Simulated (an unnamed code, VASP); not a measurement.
# SnS (SnS monolayer (from Pnma)) in two plane-wave programs

Wanted: the spread between two codes on one cell, functional and k mesh. Of the first pair: The structure shown is the start of the unnamed-code relaxation below; VASP solves that cell, so the two are compared at the walk's first step.

Method: plane waves, with VASP 6.6.1 beside it; LDA, in the unnamed code.

## Step 1: The structure

The cell holds 4 atoms: 2 Sn and 2 S. Cell: a = 4.334 Å, b = 3.987 Å, c = 29.651 Å, α = 90.0°, β = 90.0°, γ = 90.0°. Vacuum lies along c. The height across the vacuum is the one that the program set for its solve, not the one typed.

## Step 2: unnamed code: relaxation, LDA

The unnamed code runs on its PAW soft_1 files.

The two programs are compared at the cell with which this relaxation starts, whose forces are those of its first step.

Input file input.yaml:

```yaml
crystal:
  lattice:
    - [4.334, 0.0, 0.0]
    - [0.0, 3.987, 0.0]
    - [0.0, 0.0, 26.92544]
  atoms:
    - { symbol: Sn, position: [0.0, 0.0, 0.4456752] }
    - { symbol: Sn, position: [0.5, 0.5, 0.5543248] }
    - { symbol: S, position: [0.9009, 0.0, 0.5419291] }
    - { symbol: S, position: [0.4009, 0.5, 0.4580709] }
  periodic: [true, true, false]
basis:
  ecutwfc: 420
  xc_grid: 2
hamiltonian:
  xc: lda
  pseudopotentials: { kind: paw, paw: { folder: soft_1 }, xc_functional: pbe }
kpoints:
  mp_grid: { grid: [8, 8, 1] }
scf:
  occupations: { method: fermi_dirac, width: 0.02 }
  max_iter: 80
relax:
  f_tol: 0.005
  max_steps: 60
  cell: {}
output:
  forces: true
checkpoint:
  write: "../cell.run"
  compress: false
  write_wavefunctions: false
  write_every: 100000
```

Started as:

```console
$ dft run input.yaml --threads 32 --pin off --max-ram 84787MiB --backend cuda --events-out ev --progress --plain --runs-dir out --max-vram 78GiB
```

What it wrote:

```text
Warning: crystal.periodic: the lattice vector that does not repeat stood 0.000° off the slab's normal, 26.925 Å along it as the deck builds it. The run solves the slab on a vector along the normal, 29 [...]
crystal.periodic: the lattice vector that does not repeat stood 0.000° off the slab's normal, 26.925 Å along it as the deck builds it. The run solves the slab on a vector along the normal, 29.651 Å lo [...]
Engine: dft, aarch64-unknown-linux-gnu
[...]
Pseudopotential: Sn, paw, valence charge 14, recommended cutoff 420 eV (normal), soft_1/Sn.paw
Pseudopotential: S, paw, valence charge 6, recommended cutoff 420 eV (normal), soft_1/S.paw
Functional definition: SPW92
[...]
Crystal: 4 atoms, lattice volume = 512.357 Å³
Basis set: ecut = 420 eV, 10029 PW (Γ), exchange–correlation on 60×54×400 points (8 copies of the dense FFT grid, shifted against one another)
Bands: 24, of which v1, the nominal top of the filled ones, is band 20 counted from 1 (19 counted from 0)
[...]
Space group: Pmn21 (ITA 31), of the structure as read, at distance tolerance 8.0e-5 Å
[...]
basis re-selected at this cell: Δ(F+E_penalty+E_count) = +7.362e-4 eV, ΔP = -0.003 N/m vs the last step (what re-selecting the basis moved, of the pressure what is left beyond the Pulay correction tha [...]
SCF converged after 7 iterations
Free energy (F): -13499.658813 eV
[...]
Fermi energy:    -4.006993 eV
--- Per-component energies (eV) ---
[...]
--- Forces (eV/Å), atoms counted from 1 ---
[...]
--- 2D stress c σ (N/m, compression-positive) ---
[...]
P = ½ c Tr σ = -0.0064 N/m
--- Band table (eV; the first three rows and the last of 25) ---
[...]
--- Relaxed structure (7 steps of the walk, 7 accepted, 1 SCFs on fresh bases) ---
[...]
```

It took 5 s on 1 × NVIDIA GB200 (shared by up to 2 runs) with 32 threads of Arm Neoverse V2, shared host; peak memory 1.1 GiB.

## Step 3: VASP: single point, LDA, start cell, pair 1

The same cell, functional (in two slightly different forms), mesh and smearing now go to VASP, with its own data sets.

Lines of VASP's logs that name or quote its potential files are left out.

Input file INCAR:

```
SYSTEM = SnS
PREC = Accurate
ENCUT = 400
EDIFF = 1E-06
NELM = 120
ISMEAR = -1
SIGMA = 0.02
LREAL = .FALSE.
ALGO = Normal
GGA = CA
NBANDS = 26
LORBIT = 11
LWAVE = .FALSE.
LCHARG = .FALSE.
ISIF = 2
LDIPOL = .TRUE.
IDIPOL = 3
DIPOL = 0.5 0.5 0.454
LVHAR = .TRUE.
LASPH = .TRUE.
GGA_COMPAT = .FALSE.
EFERMI = MIDGAP
NELMDL = -8
KPAR = 2
```

Input file POSCAR:

```
SnS
1.0
    4.3340000000      0.0000000000      0.0000000000
    0.0000000000      3.9870000000      0.0000000000
    0.0000000000      0.0000000000     29.6508770000
Sn S
2 2
Direct
    0.0000000000      0.0000000000      0.4047098168
    0.5000000000      0.5000000000      0.5033725984
    0.9009000923      0.0000000000      0.4921162703
    0.4009000923      0.5000000000      0.4159661449
```

Input file KPOINTS:

```
Automatic mesh
0
Gamma
8 8 1
0 0 0
```

PAW data sets: Sn_d and S (LDA family, release 64).

Started as:

```console
$ mpirun -np 2 vasp_std
```

What it wrote:

```text
[banner, memory and clock lines left out]
running    2 mpi-ranks, on    1 nodes
 distrk:  each k-point on    1 cores,    2 groups
 distr:  one band on    1 cores,    1 groups

 POSCAR found type information on POSCAR SnS
 POSCAR found :  2 types and       4 ions
 LDA part: xc-table for (Slater(with rela. corr.)+CA(PZ))
 , standard interpolation
 POSCAR, INCAR and KPOINTS ok, starting setup
 FFT: planning ... GRIDC
 FFT: planning ... GRID_SOFT
 FFT: planning ... GRID
 WAVECAR not read
 entering main loop
       N       E                     dE             d eps       ncg     rms          rms(c)
DAV:   1     0.256303077054E+03    0.25630E+03   -0.15676E+04  1692   0.999E+02
DAV:   2     0.141204732167E+02   -0.24218E+03   -0.23835E+03  1586   0.253E+02
DAV:   3    -0.194537204139E+02   -0.33574E+02   -0.33360E+02  1734   0.108E+02
DAV:   4    -0.204471023238E+02   -0.99338E+00   -0.98912E+00  1556   0.228E+01
DAV:   5    -0.204786874031E+02   -0.31585E-01   -0.31544E-01  1814   0.404E+00
DAV:   6    -0.204797631627E+02   -0.10758E-02   -0.10757E-02  1856   0.649E-01
DAV:   7    -0.204797776730E+02   -0.14510E-04   -0.14510E-04  1984   0.778E-02
DAV:   8    -0.204797779750E+02   -0.30205E-06   -0.30199E-06  1472   0.115E-02    0.771E+00
DAV:   9    -0.196724818417E+02    0.80730E+00   -0.22892E+00  1788   0.797E+00    0.522E+00
DAV:  10    -0.196431298618E+02    0.29352E-01   -0.47650E-01  1570   0.283E+00    0.180E+00
DAV:  11    -0.196274361667E+02    0.15694E-01   -0.79225E-02  1682   0.159E+00    0.316E-01
DAV:  12    -0.196247865618E+02    0.26496E-02   -0.12818E-02  1676   0.610E-01    0.127E-01
DAV:  13    -0.196244790304E+02    0.30753E-03   -0.21816E-03  1540   0.251E-01    0.543E-02
DAV:  14    -0.196245939982E+02   -0.11497E-03   -0.50733E-04  1746   0.937E-02    0.554E-02
[...]
DAV:  19    -0.196264936987E+02   -0.13149E-03   -0.71133E-06  1376   0.881E-03    0.380E-03
DAV:  20    -0.196265864056E+02   -0.92707E-04   -0.64259E-06  1238   0.753E-03    0.390E-03
DAV:  21    -0.196266139412E+02   -0.27536E-04   -0.23316E-06  1268   0.628E-03    0.772E-04
DAV:  22    -0.196266437841E+02   -0.29843E-04   -0.18851E-06  1122   0.367E-03    0.202E-03
DAV:  23    -0.196266535743E+02   -0.97902E-05   -0.42810E-07  1168   0.228E-03    0.330E-04
DAV:  24    -0.196266575566E+02   -0.39823E-05   -0.10407E-07  1176   0.115E-03    0.386E-04
DAV:  25    -0.196266607350E+02   -0.31784E-05   -0.62534E-08  1066   0.880E-04    0.303E-04
DAV:  26    -0.196266615641E+02   -0.82909E-06   -0.10429E-08  1028   0.546E-04
   1 F= -.19626662E+02 E0= -.19626662E+02  d E =-.200627E-16
```

OUTCAR, selected parts (step 3):

```text
ion  position               nearest neighbor table
   1  0.000  0.000  0.405-   3 2.63   4 2.67   4 2.67
   2  0.500  0.500  0.503-   4 2.63   3 2.67   3 2.67
   3  0.901  0.000  0.492-   1 2.63   2 2.67   2 2.67
   4  0.401  0.500  0.416-   2 2.63   1 2.67   1 2.67

  LATTYP: Found a simple orthorhombic cell.
 ALAT       =     3.9870000000
 B/A-ratio  =     1.0870328568
 C/A-ratio  =     7.4368891397

 Subroutine GETGRP returns: Found  4 space group operations
 (whereof  2 operations were pure point group operations)

The static configuration has the point symmetry C_1h.
 The point group associated with its full space group is C_2v.

 Found     25 irreducible k-points:

   k-points           NKPTS =     25   k-points in BZ     NKDIM =     25   number of bands    NBANDS=     26

   dimension x,y,z NGX =    28 NGY =   28 NGZ =  196
   dimension x,y,z NGXF=    56 NGYF=   56 NGZF=  392

   ENCUT  =  400.0 eV  29.40 Ry    5.42 a.u.   7.07  6.50 48.35*2*pi/ulx,y,z

   NELECT =      40.0000    total number of electrons

 k-points in reciprocal lattice and weights: Automatic mesh
   0.00000000  0.00000000  0.00000000       0.016
   0.12500000  0.00000000  0.00000000       0.031
   0.25000000  0.00000000  0.00000000       0.031
   0.37500000  0.00000000  0.00000000       0.031
   0.50000000  0.00000000  0.00000000       0.016
   0.00000000  0.12500000  0.00000000       0.031
   0.12500000  0.12500000  0.00000000       0.062
   0.25000000  0.12500000  0.00000000       0.062
   0.37500000  0.12500000  0.00000000       0.062
[...]
0.37500000  0.50000000  0.00000000       0.031
   0.50000000  0.50000000  0.00000000       0.016

 dipolmoment           0.000000      0.000000      0.000009 electrons x Angstroem

 average (electrostatic) potential at core
       1-109.0636       2-109.0636       3 -94.2957       4 -94.2957

 E-fermi :  -2.1185

 k-point     1 :       0.0000    0.0000    0.0000
  band No.  band energies     occupation
    ...
     16      -5.9836      2.00000
     17      -5.8241      2.00000
     18      -4.6201      2.00000
     19      -4.5777      2.00000
     20      -2.9395      2.00000
     21      -1.3974      0.00000
     22       0.2435      0.00000
     23       0.8603      0.00000
     24       1.0981      0.00000
     25       1.8475      0.00000
    ...

 k-point     2 :       0.1250    0.0000    0.0000
  band No.  band energies     occupation
    ...
     16      -5.7393      2.00000
     17      -5.7355      2.00000
     18      -4.5860      2.00000
     19      -4.1743      2.00000
     20      -3.0920      2.00000
     21      -1.2397      0.00000
     22       0.3409      0.00000
     23       0.3815      0.00000
     24       1.1992      0.00000
     25       1.4612      0.00000
    ...

 k-point     3 :       0.2500    0.0000    0.0000
  band No.  band energies     occupation
    ...
     16      -5.4858      2.00000
     17      -5.2262      2.00000
     18      -4.5259      2.00000
     19      -3.4468      2.00000
     20      -3.3943      2.00000
     21      -0.8219      0.00000
     22      -0.5630      0.00000
     23       0.3408      0.00000
     24       0.7701      0.00000
     25       1.4092      0.00000
    ...

  Total       -1.5380271     -1.5857125     -1.9756245      0.0000000      0.0000000      0.0000000
  in kB       -4.8095216     -4.9586374     -6.1779202      0.0000000      0.0000000      0.0000000
  external PRESSURE =      -5.3153597 kB  Pullay stress =       0.0000000 kB

  energy-cutoff  :      400.00
  volume of cell :      512.36
      direct lattice vectors                 reciprocal lattice vectors
     4.334000000  0.000000000  0.000000000     0.230733733  0.000000000  0.000000000
     0.000000000  3.987000000  0.000000000     0.000000000  0.250815149  0.000000000
     0.000000000  0.000000000 29.650877000     0.000000000  0.000000000  0.033725815

 POSITION                                       TOTAL-FORCE (eV/Angst)
 -----------------------------------------------------------------------------------
      0.00000      0.00000     12.00000        -0.076085      0.000000      0.420444
      2.16700      1.99350     14.92544        -0.076085      0.000000     -0.420444
      3.90450      0.00000     14.59168         0.076085      0.000000     -0.314367
      1.73750      1.99350     12.33376         0.076085      0.000000      0.314367
 -----------------------------------------------------------------------------------
    total drift:                               -0.000015     -0.000000      0.000128

  FREE ENERGIE OF THE ION-ELECTRON SYSTEM (eV)
  ---------------------------------------------------
  free  energy   TOTEN  =       -19.6266615641 eV

  energy  without entropy=      -19.6266615641  energy(sigma->0) =      -19.62666156

 vacuum level on the upper side and lower side of the slab         1.994         1.994

 total charge
# of ion       s       p       d       tot
------------------------------------------
    1        1.363   0.756   9.996  12.115
    2        1.363   0.756   9.996  12.115
    3        1.351   2.329   0.000   3.680
    4        1.351   2.329   0.000   3.680
--------------------------------------------------
tot          5.428   6.170  19.991  31.589

[... 3 further parts left out ...]
```

## Step 4: Side by side

Known differences besides the potentials themselves: the two LDA forms differ slightly; the unnamed code cuts the interaction across the vacuum, VASP repeats the sheet with a dipole correction (LDIPOL); the cutoff is 420 eV in the unnamed code and 400 eV in VASP; VASP's log shows a relativistic correction to its local exchange, the unnamed code's none. Total energies have different zeros and are not compared.

Forces (eV/Å; atoms numbered as in POSCAR):

| atom | unnamed code x, y, z | VASP x, y, z |
| --- | --- | --- |
| Sn1 | -0.063, 0.000, 0.434 | -0.076, 0.000, 0.420 |
| Sn2 | -0.063, 0.000, -0.434 | -0.076, 0.000, -0.420 |
| S3 | 0.063, 0.000, -0.319 | 0.076, 0.000, -0.314 |
| S4 | 0.063, 0.000, 0.319 | 0.076, 0.000, 0.314 |

The forces differ by 9.4 meV/Å r.m.s., which is 4.3 % of the r.m.s. force of 0.219 eV/Å (both taken over all components). Where the cell holds vacuum, a pressure given here is an average over it and none of the material.

## Step 5: unnamed code: relaxation, LDA

This run makes the geometry at which the two programs are then compared.

The structure compared here is the end of the unnamed-code relaxation.

This is the run of step 2 again, met here at its other cell.

## Step 6: VASP: single point, LDA, relaxed cell, pair 2

The same cell, functional (in two slightly different forms), mesh and smearing now go to VASP, with its own data sets.

INCAR is that of step 3.

Input file POSCAR:

```
SnS
1.0
    4.0414412110      0.0000000000      0.0000000000
    0.0000000000      3.9954948540      0.0000000000
    0.0000000000      0.0000000000     29.6508765716
Sn S
2 2
Direct
    0.9689315893      0.0000000000      0.4057036069
    0.4689315893      0.5000000000      0.5023788214
    0.9319684107      0.0000000000      0.4912378204
    0.4319684107      0.5000000000      0.4168446080
```

KPOINTS is that of step 3.

Started as:

```console
$ mpirun -np 2 vasp_std
```

What it wrote:

```text
[... set-up lines as in an earlier step ...]
 entering main loop
       N       E                     dE             d eps       ncg     rms          rms(c)
DAV:   1     0.261499146461E+03    0.26150E+03   -0.15852E+04  1684   0.102E+03
DAV:   2     0.148395010966E+02   -0.24666E+03   -0.24339E+03  1554   0.256E+02
DAV:   3    -0.194347070581E+02   -0.34274E+02   -0.34130E+02  1688   0.112E+02
DAV:   4    -0.204957151139E+02   -0.10610E+01   -0.10570E+01  1610   0.236E+01
[...]
DAV:  24    -0.197194928263E+02   -0.74882E-05   -0.24279E-07  1114   0.139E-03    0.981E-04
DAV:  25    -0.197194965735E+02   -0.37471E-05   -0.96376E-08  1148   0.954E-04    0.549E-04
DAV:  26    -0.197194975427E+02   -0.96926E-06   -0.12096E-08  1040   0.534E-04
   1 F= -.19719498E+02 E0= -.19719498E+02  d E =-.593727E-14
```

OUTCAR, selected parts (step 6):

```text
  Total        0.0361616      0.0415646      0.0100414      0.0000000      0.0000000      0.0000000
  in kB        0.1210081      0.1390879      0.0336018      0.0000000      0.0000000      0.0000000
  external PRESSURE =       0.0978993 kB  Pullay stress =       0.0000000 kB

 POSITION                                       TOTAL-FORCE (eV/Angst)
 -----------------------------------------------------------------------------------
      3.91588      0.00000     12.02947        -0.005947      0.000000     -0.013573
      1.89516      1.99775     14.89597        -0.005947      0.000000      0.013573
      3.76650      0.00000     14.56563         0.005947      0.000000      0.004949
      1.74577      1.99775     12.35981         0.005947      0.000000     -0.004949
 -----------------------------------------------------------------------------------
    total drift:                                0.000267      0.000000      0.000219

  FREE ENERGIE OF THE ION-ELECTRON SYSTEM (eV)
  ---------------------------------------------------
  free  energy   TOTEN  =       -19.7194975427 eV

  energy  without entropy=      -19.7194975427  energy(sigma->0) =      -19.71949754

[... 1 part as in an earlier step ...]

[... 2 further parts left out ...]
[key lines of the parts left out:]
E-fermi :  -1.8861
```

## Step 7: Comparison

Both answers:

| quantity | unnamed code | VASP | difference |
| --- | --- | --- | --- |
| gap on the k mesh (eV) | 1.212 | 1.197 | +0.015 |

The largest component of a force difference here is 15 meV/Å. A gap on the mesh is an upper bound, since the band edges may lie between its points. Where the cell holds vacuum, a pressure given here is an average over it and none of the material.

## Step 8: What came out

```json
{
 "r.m.s. force difference (single point, LDA, start cell, pair 1)": "4.3 % of the r.m.s. force",
 "difference in gap on the k mesh (single point, LDA, relaxed cell, pair 2)": "0.015 eV",
 "r.m.s. force difference (single point, LDA, relaxed cell, pair 2)": "7.3 meV/Å"
}
```

The r.m.s. force difference is 4.3 % of the r.m.s. force (single point, LDA, start cell, pair 1), beyond the 3 % picked in this series as the mark of a large difference. Such differences can come from data sets, numerical settings and the points named under the comparisons, not from the functional's error against experiment.

[Lines on the potential files, build, host, timing and source positions are cut from VASP's logs without a mark.]

[Logs are printed without paths, hosts, clocks, repeated set-up lines and the standing remarks that a program may print on its own settings, such as how far it seeks lower states.]

[Hosts, paths, dates, database ids (printed as entryN), source tags and the programs' standing remarks are cut or masked in the printed files.]

[VASP runs that did not converge can be left out without a line of their own.]
